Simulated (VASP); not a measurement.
# MgBr2 in VASP: single point with PBEsol

Aim: the single point of MgBr2 with PBEsol.

Program: VASP 6.6.1. These are calculated values, not measurements. Logs are shortened: lines on timing, memory, paths and dates and some standing lists are left out, and cuts for length are marked.

**1. The cell of the first run**

The cell holds a slab with vacuum, 3 atoms: a = 3.772 Å, b = 3.772 Å, c = 18.130 Å, α = 90.00°, β = 90.00°, γ = 120.00°.

**2. Single point, PBEsol**

Contents of POSCAR:

```
MgBr2
1.0
    3.7718999997      0.0000000000      0.0000000000
   -1.8859499999      3.2665612203      0.0000000000
    0.0000000000      0.0000000000     18.1300000000
Br Mg
2 1
Direct
    0.3333333333      0.6666666667      0.5834122467
    0.6666666667      0.3333333333      0.4165877533
    0.0000000000      0.0000000000      0.5000000000
```

Contents of INCAR.step1:

```
SYSTEM = MgBr2
PREC = Accurate ; ENCUT = 520
EDIFF = 1E-6 ; ISMEAR = -1
SIGMA = 0.02 ; LREAL = .FALSE.
LASPH = .TRUE. ; NELM = 100
ALGO = Normal ; ISIF = 2
LWAVE = .FALSE. ; LCHARG = .TRUE.
GGA = PS ; NBANDS = 15
```

Contents of KPOINTS.step1:

```
Automatic mesh
0
G
  12 12 1
  0 0 0
```

Contents of INCAR.step2:

```
SYSTEM = MgBr2
PREC = Accurate ; ENCUT = 520
EDIFF = 1E-6 ; ISMEAR = -5
SIGMA = 0.02 ; LREAL = .FALSE.
LASPH = .TRUE. ; NELM = 100
ALGO = Normal ; ISIF = 2
LWAVE = .FALSE. ; LCHARG = .FALSE.
GGA = PS ; LORBIT = 11
NEDOS = 2001 ; ICHARG = 11
```

Contents of KPOINTS.step2:

```
Automatic mesh
0
G
  18 18 1
  0 0 0
```

Potentials or basis: VASP PAW PBE potentials, release 64 (Br, Mg).

Command:

```
$ cat potpaw_PBE.64/Br/POTCAR potpaw_PBE.64/Mg/POTCAR > POTCAR
$ cp INCAR.step1 INCAR
$ cp KPOINTS.step1 KPOINTS
$ mpirun -np 1 vasp_std > vasp.out
$ cp INCAR.step2 INCAR
$ cp KPOINTS.step2 KPOINTS
$ mpirun -np 1 vasp_std > vasp.out
```

OUTCAR:

```text
SYSTEM = MgBr2
   PREC = Accurate
   ENCUT = 520
   EDIFF = 1E-6
   ISMEAR = -5
   LREAL = .FALSE.
   LASPH = .TRUE.
   NELM = 100
   ISIF = 2
   GGA = PS
   LORBIT = 11
   ICHARG = 11

 ion  position               nearest neighbor table
   1  0.333  0.667  0.583-   3 2.65   3 2.65   3 2.65
   2  0.667  0.333  0.417-   3 2.65   3 2.65   3 2.65
   3  0.000  0.000  0.500-   1 2.65   2 2.65   2 2.65   1 2.65   2 2.65   1 2.65

  LATTYP: Found a hexagonal cell.
 ALAT       =     3.7718999997
 C/A-ratio  =     4.8065961456

  Lattice vectors:

 A1 = (   3.7718999997,   0.0000000000,   0.0000000000)
 A2 = (  -1.8859499999,   3.2665612203,   0.0000000000)
 A3 = (   0.0000000000,   0.0000000000,  18.1300000000)

Analysis of symmetry for initial positions (statically):
=====================================================================
 Subroutine PRICEL returns:
 Original cell was already a primitive cell.

 Routine SETGRP: Setting up the symmetry group for a
 hexagonal supercell.

 Subroutine GETGRP returns: Found 12 space group operations
 (whereof 12 operations were pure point group operations)
 out of a pool of 24 trial point group operations.

The static configuration has the point symmetry D_3d.

Analysis of symmetry for dynamics (positions and initial velocities):
=====================================================================
 Subroutine PRICEL returns:
 Original cell was already a primitive cell.

 Routine SETGRP: Setting up the symmetry group for a
 hexagonal supercell.

 Subroutine GETGRP returns: Found 12 space group operations
 (whereof 12 operations were pure point group operations)
 out of a pool of 24 trial point group operations.

The dynamic configuration has the point symmetry D_3d.

 Subroutine INISYM returns: Found 12 space group operations
 (whereof 12 operations are pure point group operations),
 and found     1 'primitive' translations

----------------------------------------------------------------------------------------

                                     Primitive cell

  volume of cell :     223.3823

  direct lattice vectors                    reciprocal lattice vectors
     3.771900000  0.000000000  0.000000000     0.265118375  0.153066165  0.000000000
[... 105 lines left out ...]
   ISMEAR =    -5;   SIGMA  =   0.02  broadening in eV -4-tet -1-fermi 0-gaus
   EFERMI_NEDOS =   21; number of points for ismear=-14 and -15
   IALGO  =     38    algorithm
   IMIX   =      4    mixing-type and parameters
     AMIX     =   0.40;   BMIX     =  1.00
     AMIX_MAG =   1.60;   BMIX_MAG =  1.00
  volume/ion in A,a.u.               =      74.46       502.49
  Fermi-wavevector in a.u.,A,eV,Ry     =   0.679879  1.284786  6.289103  0.462236
  Thomas-Fermi vector in A             =   1.758206
   LORBIT       =     11    0 simple, 1 ext, 2 COOP (PROOUT), +10 PAW based schemes
   GGA     = PS    functional components
   LHFCALC =     F    Hartree Fock is set to
   AEXX    =    0.0000 exact exchange contribution
   IVDW    =     0    specifies the selected vdW correction
   LEPSILON=     F    determine dielectric tensor
   LRPA    =     F    only Hartree local field effects (RPA)
 non-spin polarized calculation
 Fermi weights with tetrahedron method with Bloechl corrections
  energy-cutoff  :      520.00
  volume of cell :      223.38
 maximum number of plane-waves:      6051
 NGX is ok and might be reduce to    28

 number of electron      15.9999999 magnetization

 Free energy of the ion-electron system (eV)
  ---------------------------------------------------
  ext. energy  EPLUGINS =         0.00000000
  ---------------------------------------------------
  free energy    TOTEN  =        -9.93541906 eV

  energy without entropy =       -9.93541906  energy(sigma->0) =       -9.93541906

 E-fermi :  -4.6557     XC(G=0):  -3.4296

 val. band max:       -4.6576435619   @ k =   0.0000   0.0000   0.0000
 cond. band min:       0.2148645698   @ k =   0.0000   0.0000   0.0000
 fundamental gap:      4.8725081317
 Fermi energy:        -4.6557234570

 k-point     1 :       0.0000    0.0000    0.0000
  band No.  band energies     occupation
      1     -18.4431      2.00000
      2     -17.9057      2.00000
      3      -7.7397      2.00000
      4      -5.3027      2.00000
      5      -4.9878      2.00000
      6      -4.9878      2.00000
      7      -4.6576      2.00000
      8      -4.6576      2.00000
      9       0.2149      0.00000
     10       1.3149      0.00000
     11       2.4362      0.00000
     12       2.4473      0.00000
[... 331 lines left out ...]
 k-point    24 :       0.3889    0.1111    0.0000
  band No.  band energies     occupation
      1     -17.7911      2.00000
      2     -17.6305      2.00000
      3      -8.0749      2.00000
      4      -7.5334      2.00000
      5      -6.1902      2.00000
      6      -6.0062      2.00000
      7      -5.3743      2.00000
      8      -5.2524      2.00000
      9       1.1822      0.00000
     10       2.4128      0.00000
     11       2.7770      0.00000
     12       3.9370      0.00000

 [... further k-points ...]

------------------------ aborting loop because EDIFF is reached ----------------------------------------

  FORCE on cell =-STRESS in cart. coord.  units (eV):
  Direction    XX          YY          ZZ          XY          YZ          ZX
  --------------------------------------------------------------------------------------
  -------------------------------------------------------------------------------------
  Total        0.4592966      0.4592966      0.1216915     -0.0000000      0.0000000      0.0000000
  in kB        3.2942385      3.2942385      0.8728147     -0.0000000      0.0000000      0.0000000
  external PRESSURE =       2.4870972 kB  Pullay stress =       0.0000000 kB

 VOLUME and BASIS-vectors are now :
 -----------------------------------------------------------------------------
  energy-cutoff  :      520.00
  volume of cell :      223.38
      direct lattice vectors                 reciprocal lattice vectors
     3.771900000  0.000000000  0.000000000     0.265118375  0.153066165  0.000000000
    -1.885950000  3.266561220  0.000000000     0.000000000  0.306132331  0.000000000
     0.000000000  0.000000000 18.130000000     0.000000000  0.000000000  0.055157198

 POSITION                                       TOTAL-FORCE (eV/Angst)
 -----------------------------------------------------------------------------------
     -0.00000      2.17771     10.57726        -0.000000     -0.000000      0.041196
      1.88595      1.08885      7.55274         0.000000      0.000000     -0.041196
      0.00000      0.00000      9.06500        -0.000000      0.000000      0.000000
 -----------------------------------------------------------------------------------
    total drift:                                0.000000     -0.000000     -0.000000

  FREE ENERGIE OF THE ION-ELECTRON SYSTEM (eV)
  ---------------------------------------------------
  free  energy   TOTEN  =        -9.9354190619 eV

  energy  without entropy=       -9.9354190619  energy(sigma->0) =       -9.93541906

 total charge

# of ion       s       p       d       tot
------------------------------------------
    1        1.601   3.282   0.012   4.895
    2        1.601   3.282   0.012   4.895
    3        0.137   0.127   0.039   0.303
--------------------------------------------------
tot          3.339   6.690   0.063  10.093
```

OSZICAR.step1:

```text
N       E                     dE             d eps       ncg     rms          rms(c)
DAV:   1     0.121960109510E+03    0.12196E+03   -0.49519E+03   570   0.760E+02
DAV:   2     0.608492699256E+01   -0.11588E+03   -0.10563E+03  1009   0.134E+02
DAV:   3    -0.975624018656E+01   -0.15841E+02   -0.15714E+02   759   0.628E+01
[... 12 lines left out ...]
DAV:  16    -0.993551099218E+01   -0.32108E-05   -0.99886E-08   649   0.131E-03    0.117E-03
DAV:  17    -0.993551999467E+01   -0.90025E-05   -0.16604E-07   559   0.145E-03    0.332E-04
DAV:  18    -0.993552169504E+01   -0.17004E-05   -0.46174E-08   579   0.800E-04    0.940E-05
DAV:  19    -0.993552299284E+01   -0.12978E-05   -0.40783E-08   523   0.683E-04    0.159E-04
DAV:  20    -0.993552305764E+01   -0.64803E-07   -0.36935E-09   607   0.249E-04
   1 F= -.99355231E+01 E0= -.99355231E+01  d E =-.196604E-10
```

Wall time 73 s (1 thread of Intel Xeon 6975P-C (Granite Rapids), shared host); peak memory 0.36 GiB.

Results:

| Quantity | Value |
| --- | --- |
| Valence electrons inside the program's atomic spheres | Br 4.89; Mg 0.30 |

Caveat: the PAW data sets were made with another functional, which shifts forces and pressure a little.
